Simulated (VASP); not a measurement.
# Cs2RbTlF6 (Fm-3m) in VASP: single point with r2SCAN

Aim: the single point of Cs2RbTlF6 with r2SCAN.

All numbers are computed with VASP 6.6.1; they aren't measurements. Logs are shortened: lines on timing, memory, paths and dates and some standing lists are left out, and cuts for length are marked.

## Step 1: The cell of the first run

Symmetry: Fm-3m, No. 225, cubic system. The conventional cell has a = 9.782 Å, b = 9.782 Å, c = 9.782 Å, α = 90.00°, β = 90.00°, γ = 90.00°. Within 4.6 Å of Cs (site symmetry -43m) lie 12 F at 3.47 Å and 4 Rb at 4.24 Å and 4 Tl at 4.24 Å. Rb (site symmetry m-3m) has 6 F at 2.69 Å within 3.5 Å. Tl (site symmetry m-3m) has 6 F at 2.20 Å within 2.9 Å. Within 2.9 Å of F (site symmetry 4mm) lie 1 Tl at 2.20 Å and 1 Rb at 2.69 Å.

## Step 2: Single point, r2SCAN

Contents of POSCAR:

```
Cs2RbTlF6
1.0
    0.0000000000      4.8910250000      4.8910250000
    4.8910250000      0.0000000000      4.8910250000
    4.8910250000      4.8910250000      0.0000000000
Cs Rb Tl F
2 1 1 6
Direct
    0.2500000000      0.2500000000      0.2500000000
    0.7500000000      0.7500000000      0.7500000000
    0.5000000000      0.5000000000      0.5000000000
    0.0000000000      0.0000000000      0.0000000000
    0.2253680000      0.7746320000      0.7746320000
    0.2253680000      0.7746320000      0.2253680000
    0.7746320000      0.2253680000      0.7746320000
    0.7746320000      0.7746320000      0.2253680000
    0.2253680000      0.2253680000      0.7746320000
    0.7746320000      0.2253680000      0.2253680000
```

Contents of INCAR.step1:

```
SYSTEM = Cs2RbTlF6
ALGO = Normal
EDIFF = 1E-5
ENCUT = 660
GGA = PE
GGA_COMPAT = .FALSE.
ISMEAR = 0
LASPH = .TRUE.
LCHARG = .FALSE.
LREAL = .FALSE.
LWAVE = .TRUE.
NBANDS = 52
NELM = 120
PREC = Accurate
SIGMA = 0.01
```

Contents of INCAR.step2:

```
SYSTEM = Cs2RbTlF6
ALGO = Normal
EDIFF = 1E-6
ENCUT = 660
GGA_COMPAT = .FALSE.
ISIF = 2
ISMEAR = 0
ISTART = 1
LASPH = .TRUE.
LCHARG = .FALSE.
LMIXTAU = .TRUE.
LREAL = .FALSE.
LWAVE = .FALSE.
METAGGA = R2SCAN
NBANDS = 52
NELM = 120
PREC = Accurate
SIGMA = 0.01
```

Contents of KPOINTS:

```
k-points
0
G
  3 3 3
  0 0 0
```

Potentials or basis: VASP PAW PBE potentials, release 64 (Cs_sv, Rb_sv, Tl_d, F).

The run is started by

```sh
cat potpaw_PBE.64/Cs_sv/POTCAR potpaw_PBE.64/Rb_sv/POTCAR potpaw_PBE.64/Tl_d/POTCAR potpaw_PBE.64/F/POTCAR > POTCAR
cp INCAR.step1 INCAR
mpirun -np 1 vasp_std > vasp.out
cp INCAR.step2 INCAR
mpirun -np 1 vasp_std > vasp.out
```

OUTCAR:

```text
SYSTEM = Cs2RbTlF6
   EDIFF = 1E-6
   ENCUT = 660
   ISIF = 2
   ISMEAR = 0
   ISTART = 1
   LASPH = .TRUE.
   LREAL = .FALSE.
   METAGGA = R2SCAN
   NELM = 120
   PREC = Accurate

 ion  position               nearest neighbor table
   1  0.250  0.250  0.250-   3 4.24   3 4.24   3 4.24   3 4.24
   2  0.750  0.750  0.750-   3 4.24   3 4.24   3 4.24   3 4.24
   3  0.500  0.500  0.500-   5 2.69   6 2.69   7 2.69   8 2.69   9 2.69  10 2.69   1 4.24   2 4.24
                             1 4.24   1 4.24   1 4.24   2 4.24   2 4.24   2 4.24   4 4.89   4 4.89
   4  0.000  0.000  0.000-   5 2.20   6 2.20   7 2.20   8 2.20   9 2.20  10 2.20   3 4.89   3 4.89
                             3 4.89   3 4.89   3 4.89   3 4.89
   5  0.225  0.775  0.775-   4 2.20   3 2.69
   6  0.225  0.775  0.225-   4 2.20   3 2.69
   7  0.775  0.225  0.775-   4 2.20   3 2.69
   8  0.775  0.775  0.225-   4 2.20   3 2.69
   9  0.225  0.225  0.775-   4 2.20   3 2.69
  10  0.775  0.225  0.225-   4 2.20   3 2.69

  LATTYP: Found a face centered cubic cell.
 ALAT       =     9.7820500000

  Lattice vectors:

 A1 = (   0.0000000000,   4.8910250000,   4.8910250000)
 A2 = (   4.8910250000,   0.0000000000,   4.8910250000)
 A3 = (   4.8910250000,   4.8910250000,   0.0000000000)

Analysis of symmetry for initial positions (statically):
=====================================================================
 Subroutine PRICEL returns:
 Original cell was already a primitive cell.

 Routine SETGRP: Setting up the symmetry group for a
 face centered cubic supercell.

 Subroutine GETGRP returns: Found 48 space group operations
 (whereof 48 operations were pure point group operations)
 out of a pool of 48 trial point group operations.

The static configuration has the point symmetry O_h .

Analysis of symmetry for dynamics (positions and initial velocities):
=====================================================================
 Subroutine PRICEL returns:
 Original cell was already a primitive cell.

 Routine SETGRP: Setting up the symmetry group for a
 face centered cubic supercell.

 Subroutine GETGRP returns: Found 48 space group operations
 (whereof 48 operations were pure point group operations)
 out of a pool of 48 trial point group operations.

The dynamic configuration has the point symmetry O_h .

 Subroutine INISYM returns: Found 48 space group operations
 (whereof 48 operations are pure point group operations),
 and found     1 'primitive' translations

----------------------------------------------------------------------------------------

                                     Primitive cell

  volume of cell :     234.0074

  direct lattice vectors                    reciprocal lattice vectors
     0.000000000  4.891025000  4.891025000    -0.102228061  0.102228061  0.102228061
     4.891025000  0.000000000  4.891025000     0.102228061 -0.102228061  0.102228061
     4.891025000  4.891025000  0.000000000     0.102228061  0.102228061 -0.102228061

  length of vectors
     6.916953889  6.916953889  6.916953889     0.177064195  0.177064195  0.177064195

  position of ions in fractional coordinates (direct lattice)
     0.250000000  0.250000000  0.250000000
     0.750000000  0.750000000  0.750000000
     0.500000000  0.500000000  0.500000000
     0.000000000  0.000000000  0.000000000
     0.225368000  0.774632000  0.774632000
     0.225368000  0.774632000  0.225368000
     0.774632000  0.225368000  0.774632000
     0.774632000  0.774632000  0.225368000
     0.225368000  0.225368000  0.774632000
     0.774632000  0.225368000  0.225368000

  ion indices of the primitive-cell ions
   primitive index   ion index
                 1           1
                 2           2
                 3           3
                 4           4
                 5           5
                 6           6
                 7           7
                 8           8
                 9           9
                10          10

----------------------------------------------------------------------------------------

 KPOINTS: k-points

Automatic generation of k-mesh.
 Grid dimensions read from file:
 generate k-points for:    3    3    3

 Generating k-lattice:

  Cartesian coordinates                     Fractional coordinates (reciprocal lattice)
    -0.034076020  0.034076020  0.034076020     0.333333333  0.000000000  0.000000000
     0.034076020 -0.034076020  0.034076020     0.000000000  0.333333333  0.000000000
     0.034076020  0.034076020 -0.034076020     0.000000000  0.000000000  0.333333333

  Length of vectors
     0.059021398  0.059021398  0.059021398

  Shift w.r.t. Gamma in fractional coordinates (k-lattice)
     0.000000000  0.000000000  0.000000000

 Subroutine IBZKPT returns following result:
 ===========================================

 Found      4 irreducible k-points:

 Following reciprocal coordinates:
            Coordinates               Weight
  0.000000  0.000000  0.000000      1.000000
  0.333333  0.000000  0.000000      8.000000
  0.333333  0.333333  0.000000      6.000000
 -0.333333  0.333333  0.000000     12.000000
   k-points           NKPTS =      4   k-points in BZ     NKDIM =      4   number of bands    NBANDS=     52
   number of dos      NEDOS =    301   number of ions     NIONS =     10
   total plane-waves  NPLWV = 216000
   dimension x,y,z NGX =    60 NGY =   60 NGZ =   60
   dimension x,y,z NGXF=   120 NGYF=  120 NGZF=  120
   ions per type =               2   1   1   6
   NGX,Y,Z   is equivalent  to a cutoff of  14.42, 14.42, 14.42 a.u.
   NGXF,Y,Z  is equivalent  to a cutoff of  28.84, 28.84, 28.84 a.u.
 SYSTEM =  Cs2RbTlF6
   PREC   = accura    normal or accurate (medium, high low for compatibility)
   ISTART =      1    job   : 0-new  1-cont  2-samecut
   ICHARG =      0    charge: 1-file 2-atom 10-const
   ISPIN  =      1    spin polarized calculation?
   LNONCOLLINEAR =      F non collinear calculations
   LSORBIT =      F    spin-orbit coupling
   LASPH  =      T    aspherical Exc in radial PAW
   ENCUT  =  660.0 eV  48.51 Ry    6.96 a.u.  14.49 14.49 14.49*2*pi/ulx,y,z
   NELM   =    120;   NELMIN=  2; NELMDL=  0     # of ELM steps
   EDIFF  = 0.1E-05   stopping-criterion for ELM
   LREAL  =      F    real-space projection
   EDIFFG = 0.1E-04   stopping-criterion for IOM
   NSW    =      0    number of steps for IOM
   IBRION =     -1    ionic relax: 0-MD 1-quasi-New 2-CG
   NFREE  =      0    steps in history (QN), initial steepest desc. (CG)
   ISIF   =      2    stress and relaxation
   ISYM   =      2    0-nonsym 1-usesym 2-fastsym
   POTIM  = 0.5000    time-step for ionic-motion
   TEBEG  =    0.0;   TEEND  =   0.0 temperature during run
   PSTRESS=    0.0 pullay stress
   NELECT =      82.0000    total number of electrons
   NUPDOWN=      -1.0000    fix difference up-down
   EMIN   =  10.00;   EMAX   =-10.00  energy-range for DOS
   EFERMI =   0.00;   METHOD = LEGACY
   ISMEAR =     0;   SIGMA  =   0.01  broadening in eV -4-tet -1-fermi 0-gaus
   EFERMI_NEDOS =   21; number of points for ismear=-14 and -15
   IALGO  =     38    algorithm
   IMIX   =      4    mixing-type and parameters
     AMIX     =   0.40;   BMIX     =  1.00
     AMIX_MAG =   1.60;   BMIX_MAG =  1.00
  volume/ion in A,a.u.               =      23.40       157.92
  Fermi-wavevector in a.u.,A,eV,Ry     =   1.154169  2.181064 18.124417  1.332107
  Thomas-Fermi vector in A             =   2.290808
   LORBIT       =      0    0 simple, 1 ext, 2 COOP (PROOUT), +10 PAW based schemes
   METAGGA = R2SCAN    functional components
   LHFCALC =     F    Hartree Fock is set to
   AEXX    =    0.0000 exact exchange contribution
   IVDW    =     0    specifies the selected vdW correction
   LEPSILON=     F    determine dielectric tensor
   LRPA    =     F    only Hartree local field effects (RPA)
 non-spin polarized calculation
 Gauss-broadening in eV      SIGMA  =   0.01
  energy-cutoff  :      660.00
  volume of cell :      234.01
 maximum number of plane-waves:      9089
 NGX is ok and might be reduce to    60
   NGX = 29   NGY = 29   NGZ = 29

 number of electron      82.0000026 magnetization

 Free energy of the ion-electron system (eV)
  ---------------------------------------------------
  ext. energy  EPLUGINS =         0.00000000
  ---------------------------------------------------
  free energy    TOTEN  =      -162.19194997 eV

  energy without entropy =     -162.19194997  energy(sigma->0) =     -162.19194997

 E-fermi :  -2.3584     XC(G=0):  -8.6383

 val. band max:       -2.4972812686   @ k =  -0.3333   0.3333   0.0000
 cond. band min:       1.7980659597   @ k =   0.0000   0.0000   0.0000
 fundamental gap:      4.2953472283
 Fermi energy:        -2.3583550803

 k-point     1 :       0.0000    0.0000    0.0000
  band No.  band energies     occupation
      1     -25.6116      2.00000
      2     -23.2785      2.00000
      3     -23.1393      2.00000
      4     -23.1393      2.00000
      5     -23.1204      2.00000
      6     -23.1204      2.00000
[... 44 lines left out ...]
     51       7.5465      0.00000
     52       9.3075      0.00000

 k-point     2 :       0.3333    0.0000    0.0000
  band No.  band energies     occupation
      1     -25.6096      2.00000
      2     -23.3099      2.00000
      3     -23.1480      2.00000
      4     -23.1480      2.00000
      5     -23.1117      2.00000
      6     -23.1117      2.00000
[... 44 lines left out ...]
     51       7.5427      0.00000
     52       7.9494      0.00000

 k-point     3 :       0.3333    0.3333    0.0000
  band No.  band energies     occupation
      1     -25.6096      2.00000
      2     -23.3017      2.00000
      3     -23.1387      2.00000
      4     -23.1357      2.00000
      5     -23.1213      2.00000
      6     -23.1213      2.00000
[... 44 lines left out ...]
     51       7.8482      0.00000
     52       8.1419      0.00000

 k-point     4 :      -0.3333    0.3333    0.0000
  band No.  band energies     occupation
      1     -25.6089      2.00000
      2     -23.3102      2.00000
      3     -23.1480      2.00000
      4     -23.1345      2.00000
      5     -23.1251      2.00000
      6     -23.1120      2.00000
[... 44 lines left out ...]
     51       7.5255      0.00000
     52       7.5806      0.00000

------------------------ aborting loop because EDIFF is reached ----------------------------------------

  FORCE on cell =-STRESS in cart. coord.  units (eV):
  Direction    XX          YY          ZZ          XY          YZ          ZX
  --------------------------------------------------------------------------------------
  -------------------------------------------------------------------------------------
  Total       -3.1849608     -3.1849608     -3.1849608     -0.0000000     -0.0000000      0.0000000
  in kB      -21.8064533    -21.8064533    -21.8064533     -0.0000000     -0.0000000      0.0000000
  external PRESSURE =     -21.8064533 kB  Pullay stress =       0.0000000 kB

 VOLUME and BASIS-vectors are now :
 -----------------------------------------------------------------------------
  energy-cutoff  :      660.00
  volume of cell :      234.01
      direct lattice vectors                 reciprocal lattice vectors
     0.000000000  4.891025000  4.891025000    -0.102228061  0.102228061  0.102228061
     4.891025000  0.000000000  4.891025000     0.102228061 -0.102228061  0.102228061
     4.891025000  4.891025000  0.000000000     0.102228061  0.102228061 -0.102228061

 POSITION                                       TOTAL-FORCE (eV/Angst)
 -----------------------------------------------------------------------------------
      2.44551      2.44551      2.44551        -0.000000      0.000000      0.000000
      7.33654      7.33654      7.33654        -0.000000      0.000000      0.000000
      4.89102      4.89102      4.89102        -0.000000      0.000000      0.000000
      0.00000      0.00000      0.00000        -0.000000      0.000000      0.000000
      7.57749      4.89102      4.89102         0.285823      0.000000      0.000000
      4.89102      2.20456      4.89102        -0.000000     -0.285823      0.000000
      4.89102      7.57749      4.89102        -0.000000      0.285823      0.000000
      4.89102      4.89102      7.57749        -0.000000      0.000000      0.285823
      4.89102      4.89102      2.20456        -0.000000      0.000000     -0.285823
      2.20456      4.89102      4.89102        -0.285823      0.000000      0.000000
 -----------------------------------------------------------------------------------
    total drift:                                0.000000      0.000000      0.000000

  FREE ENERGIE OF THE ION-ELECTRON SYSTEM (eV)
  ---------------------------------------------------
  free  energy   TOTEN  =      -162.1919499688 eV

  energy  without entropy=     -162.1919499688  energy(sigma->0) =     -162.19194997
```

It took 5.6 min on 1 thread of Intel Xeon (Emerald Rapids), shared host; peak memory 0.58 GiB.

Results:

```yaml
Free_energy: -162.1919 eV
Pressure: -2.2 GPa
Largest_force: 0.286 eV/Å
Band_gap_on_the_k_mesh: 4.30 eV (least direct gap 4.53 eV)
```

Forces on the atoms (eV/Å):
```
Cs   0.000  0.000  0.000
Cs   0.000  0.000  0.000
Rb   0.000  0.000  0.000
Tl   0.000  0.000  0.000
F    0.286  0.000  0.000
F    0.000 -0.286  0.000
F    0.000  0.286  0.000
F    0.000  0.000  0.286
F    0.000  0.000 -0.286
F   -0.286  0.000  0.000
```

Caveat: the PAW data sets were made with another functional, which shifts forces and pressure a little; spin-orbit coupling is left out, which moves the levels of the heavy elements; an odd mesh through Γ misses points on the zone boundary, where band edges can lie.
